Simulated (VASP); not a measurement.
# TlSn (Cmmm) in VASP: further runs

TlSn is run at these levels: PBEsol; tasks: single point.

Everything below comes from runs of VASP 6.6.1. Logs are shortened: lines on timing, memory, paths and dates and some standing lists are left out, and cuts for length are marked.

## Step 1: The cell of the first run

The structure is orthorhombic, space group Cmmm (No. 65). Conventional cell: a = 5.074 Å, b = 5.150 Å, c = 4.375 Å, α = 90.00°, β = 90.00°, γ = 90.00°. Within 4.4 Å of Tl (site symmetry mmm) lie 8 Sn at 3.35 to 3.38 Å and 6 Tl at 3.61 to 4.38 Å. Within 4.4 Å of Sn (site symmetry mmm) lie 8 Tl at 3.35 to 3.38 Å and 6 Sn at 3.61 to 4.38 Å.

## Step 2: Single point, PBEsol (strain +0.0150 x Voigt [0, 0, 0, 0, 0, 1])

Input file INCAR:

```
ALGO = Fast
EDIFF = 1E-6
ENCUT = 520
GGA = PS
ISIF = 2
ISMEAR = 0
LASPH = True
LCHARG = True
LELF = True
LREAL = False
LVHAR = True
LWAVE = False
NBANDS = 20
NELM = 80
PREC = Accurate
SIGMA = 0.15
```

Input file KPOINTS:

```
k-points
0
Gamma
  14 14 12
```

Input file POSCAR:

```
TlSn
1.0
    3.6147298654      0.0271104740      0.0000000000
    0.0271104740      3.6147298654      0.0000000000
    0.0000000000      0.0000000000      4.3750000000
Tl Sn
1 1
Direct
    0.0000000000      0.0000000000      0.0000000000
    0.5000000000      0.5000000000      0.5000000000
```

Potentials or basis: VASP PAW PBE potentials, release 64 (Tl_d, Sn_d).

Run with:

```console
$ cat potpaw_PBE.64/Tl_d/POTCAR potpaw_PBE.64/Sn_d/POTCAR > POTCAR
$ mpirun -np 1 vasp_std > vasp.out
```

OUTCAR:

```text
EDIFF = 1E-6
   ENCUT = 520
   GGA = PS
   ISIF = 2
   ISMEAR = 0
   LASPH = True
   LREAL = False
   NELM = 80
   PREC = Accurate

 ion  position               nearest neighbor table
   1  0.000  0.000  0.000-   2 3.35   2 3.35   2 3.35   2 3.35   2 3.38   2 3.38   2 3.38   2 3.38

   2  0.500  0.500  0.500-   1 3.35   1 3.35   1 3.35   1 3.35   1 3.38   1 3.38   1 3.38   1 3.38

  LATTYP: Found a base centered orthorhombic cell.
 ALAT       =     5.0736600000
 B/A-ratio  =     1.0151133501
 C/A-ratio  =     0.8622966458

  Lattice vectors:

 A1 = (  -0.0271104740,  -3.6147298654,   0.0000000000)
 A2 = (   3.6147298654,   0.0271104740,   0.0000000000)
 A3 = (   0.0000000000,   0.0000000000,   4.3750000000)

Analysis of symmetry for initial positions (statically):
=====================================================================
 Subroutine PRICEL returns:
 Original cell was already a primitive cell.

 Routine SETGRP: Setting up the symmetry group for a
 base centered orthorhombic supercell.

 Subroutine GETGRP returns: Found  8 space group operations
 (whereof  8 operations were pure point group operations)
 out of a pool of  8 trial point group operations.

The static configuration has the point symmetry D_2h.

Analysis of symmetry for dynamics (positions and initial velocities):
=====================================================================
 Subroutine PRICEL returns:
 Original cell was already a primitive cell.

 Routine SETGRP: Setting up the symmetry group for a
 base centered orthorhombic supercell.

 Subroutine GETGRP returns: Found  8 space group operations
 (whereof  8 operations were pure point group operations)
 out of a pool of  8 trial point group operations.

The dynamic configuration has the point symmetry D_2h.

 Subroutine INISYM returns: Found  8 space group operations
 (whereof  8 operations are pure point group operations),
 and found     1 'primitive' translations

----------------------------------------------------------------------------------------

                                     Primitive cell

  volume of cell :      57.1617

  direct lattice vectors                    reciprocal lattice vectors
     3.614729865  0.027110474  0.000000000     0.276661408 -0.002074961  0.000000000
     0.027110474  3.614729865  0.000000000    -0.002074961  0.276661408  0.000000000
     0.000000000  0.000000000  4.375000000     0.000000000  0.000000000  0.228571429

  length of vectors
     3.614831528  3.614831528  4.375000000     0.276669189  0.276669189  0.228571429

  position of ions in fractional coordinates (direct lattice)
     0.000000000  0.000000000  0.000000000
     0.500000000  0.500000000  0.500000000

  ion indices of the primitive-cell ions
   primitive index   ion index
                 1           1
                 2           2

----------------------------------------------------------------------------------------

 KPOINTS: k-points

Automatic generation of k-mesh.
 Grid dimensions read from file:
 generate k-points for:   14   14   12

 Generating k-lattice:

  Cartesian coordinates                     Fractional coordinates (reciprocal lattice)
     0.019761529 -0.000148211  0.000000000     0.071428571  0.000000000  0.000000000
    -0.000148211  0.019761529  0.000000000     0.000000000  0.071428571  0.000000000
     0.000000000  0.000000000  0.019047619     0.000000000  0.000000000  0.083333333

  Length of vectors
     0.019762085  0.019762085  0.019047619

  Shift w.r.t. Gamma in fractional coordinates (k-lattice)
     0.000000000  0.000000000  0.000000000

 Subroutine IBZKPT returns following result:
 ===========================================

 Found    399 irreducible k-points:

 Following reciprocal coordinates:
            Coordinates               Weight
  0.000000  0.000000  0.000000      1.000000
  0.071429 -0.000000  0.000000      4.000000
  0.142857 -0.000000  0.000000      4.000000
  0.214286  0.000000  0.000000      4.000000
  0.285714  0.000000  0.000000      4.000000
  0.357143  0.000000  0.000000      4.000000
[... 16 lines left out ...]
  0.214286  0.142857  0.000000      4.000000
  0.285714  0.142857  0.000000      4.000000
 [... further k-points ...]
   k-points           NKPTS =    399   k-points in BZ     NKDIM =    399   number of bands    NBANDS=     20
   number of dos      NEDOS =    301   number of ions     NIONS =      2
   total plane-waves  NPLWV =  28224
   dimension x,y,z NGX =    28 NGY =   28 NGZ =   36
   dimension x,y,z NGXF=    56 NGYF=   56 NGZF=   72
   ions per type =               1   1
   NGX,Y,Z   is equivalent  to a cutoff of  12.88, 12.88, 13.68 a.u.
   NGXF,Y,Z  is equivalent  to a cutoff of  25.75, 25.75, 27.36 a.u.
 SYSTEM =  unknown system
   PREC   = accura    normal or accurate (medium, high low for compatibility)
   ISTART =      0    job   : 0-new  1-cont  2-samecut
   ICHARG =      2    charge: 1-file 2-atom 10-const
   ISPIN  =      1    spin polarized calculation?
   LNONCOLLINEAR =      F non collinear calculations
   LSORBIT =      F    spin-orbit coupling
   LASPH  =      T    aspherical Exc in radial PAW
   ENCUT  =  520.0 eV  38.22 Ry    6.18 a.u.   6.72  6.72  8.13*2*pi/ulx,y,z
   NELM   =     80;   NELMIN=  2; NELMDL= -5     # of ELM steps
   EDIFF  = 0.1E-05   stopping-criterion for ELM
   LREAL  =      F    real-space projection
   EDIFFG = 0.1E-04   stopping-criterion for IOM
   NSW    =      0    number of steps for IOM
   IBRION =     -1    ionic relax: 0-MD 1-quasi-New 2-CG
   NFREE  =      0    steps in history (QN), initial steepest desc. (CG)
   ISIF   =      2    stress and relaxation
   ISYM   =      2    0-nonsym 1-usesym 2-fastsym
   POTIM  = 0.5000    time-step for ionic-motion
   TEBEG  =    0.0;   TEEND  =   0.0 temperature during run
   PSTRESS=    0.0 pullay stress
   NELECT =      27.0000    total number of electrons
   NUPDOWN=      -1.0000    fix difference up-down
   EMIN   =  10.00;   EMAX   =-10.00  energy-range for DOS
   EFERMI =   0.00;   METHOD = LEGACY
   ISMEAR =     0;   SIGMA  =   0.15  broadening in eV -4-tet -1-fermi 0-gaus
   EFERMI_NEDOS =   21; number of points for ismear=-14 and -15
   IALGO  =     68    algorithm
   IMIX   =      4    mixing-type and parameters
     AMIX     =   0.40;   BMIX     =  1.00
     AMIX_MAG =   1.60;   BMIX_MAG =  1.00
  volume/ion in A,a.u.               =      28.58       192.87
  Fermi-wavevector in a.u.,A,eV,Ry     =   1.274953  2.409313 22.116354  1.625506
  Thomas-Fermi vector in A             =   2.407693
   LORBIT       =      0    0 simple, 1 ext, 2 COOP (PROOUT), +10 PAW based schemes
   GGA     = PS    functional components
   LHFCALC =     F    Hartree Fock is set to
   AEXX    =    0.0000 exact exchange contribution
   IVDW    =     0    specifies the selected vdW correction
   LEPSILON=     F    determine dielectric tensor
   LRPA    =     F    only Hartree local field effects (RPA)
 non-spin polarized calculation
 RMM-DIIS sequential band-by-band and
 Gauss-broadening in eV      SIGMA  =   0.15
  energy-cutoff  :      520.00
  volume of cell :       57.16
 maximum number of plane-waves:      1556
   NGX = 13   NGY = 13   NGZ = 17

 number of electron      26.9999985 magnetization

 Free energy of the ion-electron system (eV)
  ---------------------------------------------------
  ext. energy  EPLUGINS =         0.00000000
  ---------------------------------------------------
  free energy    TOTEN  =        -6.79240284 eV

  energy without entropy =       -6.78250557  energy(sigma->0) =       -6.78745420

 E-fermi :   6.8518     XC(G=0): -10.3217

 val. band max:        6.8430123303   @ k =  -0.2143   0.0714   0.0000
 cond. band min:       6.8574007604   @ k =   0.2857   0.0000   0.0000
 fundamental gap:      0.0143884301
 Fermi energy:         6.8517538241

 k-point     1 :       0.0000    0.0000    0.0000
  band No.  band energies     occupation
      1     -14.5958      2.00000
      2     -14.5643      2.00000
      3     -14.5348      2.00000
      4     -14.5325      2.00000
      5     -14.5202      2.00000
      6      -4.6842      2.00000
[... 12 lines left out ...]
     19      16.0006      0.00000
     20      16.0193      0.00000

 k-point     2 :       0.0714   -0.0000    0.0000
  band No.  band energies     occupation
      1     -14.5931      2.00000
      2     -14.5631      2.00000
      3     -14.5355      2.00000
      4     -14.5328      2.00000
      5     -14.5212      2.00000
      6      -4.6734      2.00000
[... 12 lines left out ...]
     19      15.4586      0.00000
     20      15.9860      0.00000

 k-point     3 :       0.1429   -0.0000    0.0000
  band No.  band energies     occupation
      1     -14.5866      2.00000
      2     -14.5589      2.00000
      3     -14.5384      2.00000
      4     -14.5328      2.00000
      5     -14.5242      2.00000
      6      -4.6478      2.00000
[... 12 lines left out ...]
     19      14.7038      0.00000
     20      15.8496      0.00000

 k-point     4 :       0.2143    0.0000    0.0000
  band No.  band energies     occupation
      1     -14.5800      2.00000
      2     -14.5498      2.00000
      3     -14.5432      2.00000
      4     -14.5322      2.00000
      5     -14.5285      2.00000
      6      -4.6224      2.00000
[... 12 lines left out ...]
     19      15.4526      0.00000
     20      16.3054      0.00000

 k-point     5 :       0.2857    0.0000    0.0000
  band No.  band energies     occupation
      1     -14.5759      2.00000
      2     -14.5485      2.00000
      3     -14.5366      2.00000
      4     -14.5332      2.00000
      5     -14.5315      2.00000
      6      -4.6050      2.00000
[... 12 lines left out ...]
     19      14.7609      0.00000
     20      17.1654      0.00000
[... 353 lines left out ...]
      6      -4.6617      2.00000
[... 12 lines left out ...]
     19      15.3869      0.00000
     20      15.5037      0.00000

 k-point    22 :       0.1429    0.1429    0.0000
  band No.  band energies     occupation
      1     -14.5747      2.00000
      2     -14.5561      2.00000
      3     -14.5390      2.00000
      4     -14.5364      2.00000
      5     -14.5287      2.00000
      6      -4.5958      2.00000
[... 12 lines left out ...]
     19      14.5238      0.00000
     20      15.0453      0.00000

 k-point    23 :       0.2143    0.1429    0.0000
  band No.  band energies     occupation
      1     -14.5660      2.00000
      2     -14.5492      2.00000
      3     -14.5430      2.00000
      4     -14.5368      2.00000
      5     -14.5333      2.00000
      6      -4.5587      2.00000
[... 12 lines left out ...]
     19      14.7331      0.00000
     20      16.4378      0.00000

 k-point    24 :       0.2857    0.1429    0.0000
  band No.  band energies     occupation
      1     -14.5621      2.00000
      2     -14.5483      2.00000
      3     -14.5387      2.00000
      4     -14.5363      2.00000
      5     -14.5355      2.00000
      6      -4.5395      2.00000
[... 12 lines left out ...]
     19      14.9867      0.00000
     20      16.7626      0.00000

 [... further k-points ...]

------------------------ aborting loop because EDIFF is reached ----------------------------------------

  FORCE on cell =-STRESS in cart. coord.  units (eV):
  Direction    XX          YY          ZZ          XY          YZ          ZX
  --------------------------------------------------------------------------------------
  -------------------------------------------------------------------------------------
  Total       -0.7330687     -0.7330687     -0.4192741      0.0071771      0.0000000      0.0000000
  in kB      -20.5470729    -20.5470729    -11.7517691      0.2011653      0.0000000      0.0000000
  external PRESSURE =     -17.6153050 kB  Pullay stress =       0.0000000 kB

 VOLUME and BASIS-vectors are now :
 -----------------------------------------------------------------------------
  energy-cutoff  :      520.00
  volume of cell :       57.16
      direct lattice vectors                 reciprocal lattice vectors
     3.614729865  0.027110474  0.000000000     0.276661408 -0.002074961  0.000000000
     0.027110474  3.614729865  0.000000000    -0.002074961  0.276661408  0.000000000
     0.000000000  0.000000000  4.375000000     0.000000000  0.000000000  0.228571429

 POSITION                                       TOTAL-FORCE (eV/Angst)
 -----------------------------------------------------------------------------------
      0.00000      0.00000      0.00000         0.000000      0.000000      0.000000
      1.82092      1.82092      2.18750        -0.000000      0.000000      0.000000
 -----------------------------------------------------------------------------------
    total drift:                                0.000000      0.000000      0.000000

  FREE ENERGIE OF THE ION-ELECTRON SYSTEM (eV)
  ---------------------------------------------------
  free  energy   TOTEN  =        -6.7924028374 eV

  energy  without entropy=       -6.7825055699  energy(sigma->0) =       -6.78745420
```

Wall time 5.6 min (1 thread of Intel Xeon Platinum 8259CL at 2.50GHz (Skylake/Cascade Lake), shared host); peak memory 0.53 GiB.

What came out:

* Free energy: -6.7924 eV
* Pressure: -1.8 GPa
* Band gap on the k mesh: zero (an odd number of electrons rules out a gap without spin polarisation)

Caveat: the cell differs from its parent crystal (strain +0.0150 x Voigt [0, 0, 0, 0, 0, 1]); the PAW data sets were made with another functional, which shifts forces and pressure a little; spin-orbit coupling is left out, which moves the levels of the heavy elements.

## Step 3: Single point, PBEsol (strain +0.0050 x Voigt [0, 0, 0, 0, 0, 1])

Input file INCAR:

```
ALGO = Fast ; EDIFF = 1E-7
ENCUT = 520 ; GGA = PS
ISIF = 2 ; ISMEAR = 0
LASPH = T ; LCHARG = F
LREAL = F ; LWAVE = F
NBANDS = 20 ; NELM = 60
PREC = Accurate ; SIGMA = 0.15
```

KPOINTS is that of step 2.

Input file POSCAR:

```
TlSn
1.0
    3.6147298654      0.0090368247      0.0000000000
    0.0090368247      3.6147298654      0.0000000000
    0.0000000000      0.0000000000      4.3750000000
Tl Sn
1 1
Direct
    0.0000000000      0.0000000000      0.0000000000
    0.5000000000      0.5000000000      0.5000000000
```

Potentials or basis: VASP PAW PBE potentials, release 64 (Tl_d, Sn_d).

Run with:

```console
$ cat potpaw_PBE.64/Tl_d/POTCAR potpaw_PBE.64/Sn_d/POTCAR > POTCAR
$ mpirun -np 1 vasp_std > vasp.out
```

It took 7 min on 1 thread of Intel Xeon Platinum 8259CL at 2.50GHz (Skylake/Cascade Lake), shared host; peak memory 0.53 GiB.

It converged, with:

```yaml
Free_energy: -6.7923 eV
Pressure: -1.8 GPa
Band_gap_on_the_k_mesh: zero (an odd number of electrons rules out a gap without spin polarisation)
```

Stress tensor (GPa, compression positive):
```
-2.07  0.01  0.00
 0.01 -2.07  0.00
 0.00  0.00 -1.18
```

Levels at points of the mesh, in eV from the Fermi level:
```
           k point  band 12  band 13  band 14  band 15  band 16  band 17
(0.00, 0.00, 0.00)    -2.92    -1.58     1.61     1.64     5.18     6.03
(0.50, 0.00, 0.00)    -7.02     1.22     1.55     1.81     2.47     4.25
(0.50, 0.50, 0.00)    -4.59    -3.15    -3.11     2.40     4.37     4.41
(0.00, 0.00, 0.50)    -8.02     3.45     3.47     3.60     4.41     4.94
(0.50, 0.00, 0.50)    -5.66    -3.79    -3.53     4.42     6.91     7.10
(0.50, 0.50, 0.50)    -3.96    -1.01    -0.97    -0.19    -0.15     0.17
```

Caveat: the cell differs from its parent crystal (strain +0.0050 x Voigt [0, 0, 0, 0, 0, 1]); the PAW data sets were made with another functional, which shifts forces and pressure a little; spin-orbit coupling is left out, which moves the levels of the heavy elements.
